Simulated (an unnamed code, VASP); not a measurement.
# Cross-check of LaS between VASP and the unnamed code

Aim: how closely do two programs agree when they are given the same cell, functional and k mesh? The cell is taken from a series of VASP runs on this material, whose earlier steps may have relaxed, scaled or displaced it; both programs get it as it stands.

Method: plane waves, with VASP 6.6.1 beside it; zone-centre phonons at PBEsol and zone-centre phonons at PBE, in the unnamed code.

## (1) Set-up

The structure is cubic, space group Fm-3m (No. 225). Conventional cell: a = 5.803 Å, b = 5.803 Å, c = 5.803 Å, α = 90.00°, β = 90.00°, γ = 90.00°. Nearest to La lie 6 S at 2.90 Å. Nearest to S lie 6 La at 2.90 Å. Farther neighbours and most contacts between anions are not listed.

## (2) the unnamed code: zone-centre phonons, PBEsol

The unnamed code runs on its default PAW (the set named soft_2) files.

Second derivatives magnify differences that forces hide, and they need a tight electronic threshold.

input.yaml reads:

```yaml
crystal:
  lattice:
    - [0.0, 2.9015519178, 2.9015519178]
    - [2.9015519178, 0.0, 2.9015519178]
    - [2.9015519178, 2.9015519178, 0.0]
  atoms:
    - { symbol: La, position: [0.0, 0.0, 0.0] }
    - { symbol: S, position: [0.5, 0.5, 0.5] }
hamiltonian:
  xc: pbesol
  pseudopotentials: { kind: paw }
kpoints:
  mp_grid: { grid: [10, 10, 10] }
scf:
  occupations: { method: methfessel_paxton, width: 0.15 }
phonons:
  method: dfpt
  qpoints: [[0, 0, 0]]
```

Started as:

```
$ dft run input.yaml --threads 4 --pin off --max-ram 9216MiB --backend cpu --events-out ev --progress --plain --runs-dir out
```

Numbers of over 12 decimals in the logs are rounded to 6 here.

The program printed:

```text
Engine: dft, x86_64-unknown-linux-gnu
Pseudopotentials: kind: paw
Pseudopotential: La, paw, valence charge 11, recommended cutoff 420 eV (normal), La.paw
Pseudopotential: S, paw, valence charge 6, recommended cutoff 420 eV (normal), S.paw
Functional definition: PBEsol
  exchange = pbesol_x
  correlation = pbesol_c
Crystal: 2 atoms, lattice volume = 48.856 Å³
Basis set: ecut = 420 eV, 941 PW (Γ), exchange–correlation on 60×60×60 points (8 copies of the dense FFT grid, shifted against one another)
Bands: 13, of which v1, the nominal top of the filled ones, is band 9 counted from 1 (8 counted from 0)
Symmetry: 48 space group operations
k-points: 102 of 1000 (irreducible under 8 space group operations, time reversal used)
Non-local potential: La, projectors of the file, l = 0: 3, l = 1: 2, l = 2: 2, l = 3: 3
Non-local potential: S, projectors of the file, l = 0: 2, l = 1: 2, l = 2: 2
PAW form: soft (Blöchl's): semilocal exchange-correlation on the pseudo side does not see the compensation charge
PAW frozen core: La, regenerated for the run's functional, and the local potential with it (the file was generated under x = pbe(κ = 0.804, μ = 0.219515), c = pbe(β = 0.066725))
PAW frozen core: S, regenerated for the run's functional, and the local potential with it (the file was generated under x = pbe(κ = 0.804, μ = 0.219515), c = pbe(β = 0.066725))
PAW one-centre angular grid: La, 590 points (default); XC on 64 Gauss nodes
PAW one-centre angular grid: S, 110 points (default); XC on 64 Gauss nodes
Initial density: superposition of atomic densities (neutral atoms: chi_scale 0, normalization atom), corrected by the library's trained network
Initial wavefunctions: pseudopotential atomic-orbital guess
Functional: x = pbesol(κ = 0.804, μ = 0.123457), c = pbesol(β = 0.046)
SCF iter   1: F=—  HF=-7050.654866 eV  |F-HF|=—  |Δ(HF+E_count)|=         —  Δρ=4.05e-3  dr2=1.33e-2  ethr=1.77e-3  ⟨swp⟩=4.4  Hψ=6642  notcnv=0
preconditioner: auto → Kerker (q_TF=auto, 2.288 Å⁻¹)  [metal: Δε(μ)=0.101 eV  Ē_g=11.699 eV  σ=0.150 eV  W_gap=0.47  n_scr=14 (ndim 8)  ℏωp=20.6 eV  f_vac=0.000  D(μ)=1.03/eV (n_scr^D=8)]
SCF iter   2: F=—  HF=-7050.651044 eV  |F-HF|=—  |Δ(HF+E_count)|=   3.82e-3  S|Δr|=    0.00e0  Δρ=1.93e-3  dr2=2.91e-3  ethr=7.83e-5  ⟨swp⟩=2.0  Hψ=2957  notcnv=0
SCF iter   3: F=—  HF=-7050.650348 eV  |F-HF|=—  |Δ(HF+E_count)|=   6.97e-4  S|Δr|=    0.00e0  Δρ=4.40e-4  dr2=1.06e-4  ethr=1.71e-5  ⟨swp⟩=2.0  Hψ=1721  notcnv=0
SCF iter   4: F=—  HF=-7050.650340 eV  |F-HF|=—  |Δ(HF+E_count)|=   7.18e-6  S|Δr|=    0.00e0  Δρ=1.19e-4  dr2=8.75e-6  ethr=6.25e-7  ⟨swp⟩=2.1  Hψ=1966  notcnv=0
SCF iter   5: F=—  HF=-7050.650341 eV  |F-HF|=—  |Δ(HF+E_count)|=   2.75e-7  S|Δr|=    0.00e0  Δρ=2.91e-5  dr2=4.87e-7  ethr=5.15e-8  ⟨swp⟩=2.0  Hψ=1814  notcnv=0
SCF iter   6: F=—  HF=-7050.650341 eV  |F-HF|=—  |Δ(HF+E_count)|=   6.06e-7  S|Δr|=    0.00e0  Δρ=7.62e-6  dr2=1.46e-8  ethr=2.86e-9  ⟨swp⟩=2.6  Hψ=2179  notcnv=0
SCF iter   7: F=—  HF=-7050.650341 eV  |F-HF|=—  |Δ(HF+E_count)|=   6.31e-9  S|Δr|=    0.00e0  Δρ=1.44e-6  dr2=6.06e-10  ethr=8.60e-11  ⟨swp⟩=1.5  Hψ=1413  notcnv=0
SCF iter   8: F=-7050.650341 eV  HF=-7050.650341 eV  |F-HF|=3.64e-12  |Δ(HF+E_count)|=  2.76e-10  S|Δr|=    0.00e0  Δρ=1.87e-7  dr2=5.61e-12  ethr=1.00e-12  ⟨swp⟩=5.3  Hψ=6425  notcnv=0
SCF 1 converged in 8 iterations: F = -7050.650341 eV  dr2 = 5.61e-12
  greatest PAW one-centre occupation: 0.971 electrons in one spin orbital (limit 2), on the La atom at site 0 (counted from 0), in its partial waves of l = 0
DFPT response loops at Γ: preconditioner auto → Kerker (q_TF=auto, 2.288 Å⁻¹) (partly filled bands, converged f_vac=0.000); β = 1.00, the filter's whole step (`scf.mixing.beta` (0.50) is not read by the response loops under this deck's `scf.mixing.preconditioner`; to damp them name `kerker` or `kerker_dos`, under which they read `scf.mixing.beta`, and type it under 1.00, their step now; both keys bind the ground state too); Broyden in place of MSR1
SCF converged after 8 iterations
Stability not checked: this state was not tested for a lower state beside it, because cold or Methfessel-Paxton smearing, or corrected tetrahedra, fill the levels in a way that the test cannot read (fill_not_monotonic; see scf.lower_state_search)
Free energy (F): -7050.650341 eV
Harris-Foulkes:  -7050.650341 eV  (|F-HF|=3.64e-12)
Internal energy: -7050.651925 eV  (E = F + TS)
E sigma→0 (E₀):  -7050.650737 eV
Entropy (-TS):   0.001583 eV (0.792 meV/atom)
Fermi energy:    11.934846 eV
--- Per-component energies (eV) ---
  E_band       = -16.474772
  E_kinetic    = 301.708939
  E_local      = -378.355470  (includes V_loc(G=0)·N_el)
  E_nonlocal   = 126.460170
  E_hartree    = 120.788912
  E_xc         = -236.154776
  E_vxc        = -236.887354  (∫ρ·V_xc dr)
  E_paw        = -5913.791291  (= ΣΔE_a)
  E_vpaw       = -70.978884  (= ΣTr[D̂ρ^β])
  E_aug_tail   = 0.000002  (compensation charges beyond the density's cutoff)
  E_ewald      = -1071.539870
  E_core_change = 0.231459  (= ΣΔE_core)
  E_smearing   = 0.001583  (= −TS)
  E_closure    = 0.000000  (closes the sum)
  Σ components = -7050.650341   (vs F -7050.650341, Δ=0.00e0)
--- Band table (eV; the first three rows and the last of 102) ---
  k-point 0: bands = [... 5 lower, 8.7010, 8.7010, 8.7010, 12.0954, 12.0954, 12.0954, 13.1048, 13.1048]
  k-point 1: bands = [... 5 lower, 8.3452, 8.4819, 8.4819, 12.0430, 12.2442, 12.2442, 13.3428, 13.3428]
  k-point 2: bands = [... 5 lower, 7.5884, 8.0141, 8.0141, 12.0723, 12.6355, 12.6355, 13.6723, 13.6723]
  k-point 101: bands = [... 5 lower, 7.3029, 8.2458, 8.2670, 11.7389, 12.9572, 13.7451, 13.7868, 13.8242]
--- Phonons (Γ-DFPT): 2 representative perturbations + reference, on 102 of 1000 k-points (Σ response iterations 6) ---
  k mesh reduced under 8 symmetry operations, with k and −k counted as one. Each operation leaves every solved perturbation unchanged. A smaller set is not used because it would not reduce the number of displacements times k-points to solve
  ASR residual: 1.478e-4 → 0.000e0 eV/Å²; symmetrization residual: 1.421e-7 eV/Å²
  ASR residual per site (eV/Å²): 1.48e-4 2.28e-5
  Γ frequencies (cm⁻¹): 0.00 0.00 0.00 268.60 268.60 268.60
  non-analytic LO–TO correction: not included (Born effective charges unavailable; polar crystals: no LO–TO splitting at Γ)
--- Phonons (arbitrary-q DFPT): 1 explicit q-point ---
  q = [0, 0, 0] (of the zone-centre solve; hermiticity 4.11e-8, symmetrization 2.31e-14): -0.00 -0.00 0.00 268.60 268.60 268.60
  sum rule: each row above includes the acoustic sum rule's correction from the zone centre's row sums; it moved no ω² by more than (0.54 cm⁻¹)²
```

Wall time 4 s (4 threads of Intel Xeon Platinum 8375C at 2.90GHz (Ice Lake), shared host); peak memory 0.64 GiB; 14 s of CPU time.

In the SCF lines HF is the Harris–Foulkes energy and dr2 the Hartree energy of the density residual, in eV; the loop may stop once dr2 is under the threshold and the program's other checks hold. Hψ counts applications of the Hamiltonian.

(Part 1 of 2 ends here.)

[Lines on the potential files, build, host, timing and source positions are cut from VASP's logs without a mark.]

[Logs are printed without paths, hosts, clocks, repeated set-up lines and the standing remarks that a program may print on its own settings, such as how far it seeks lower states.]

[Hosts, paths, dates, database ids (printed as entryN), source tags and the programs' standing remarks are cut or masked in the printed files.]
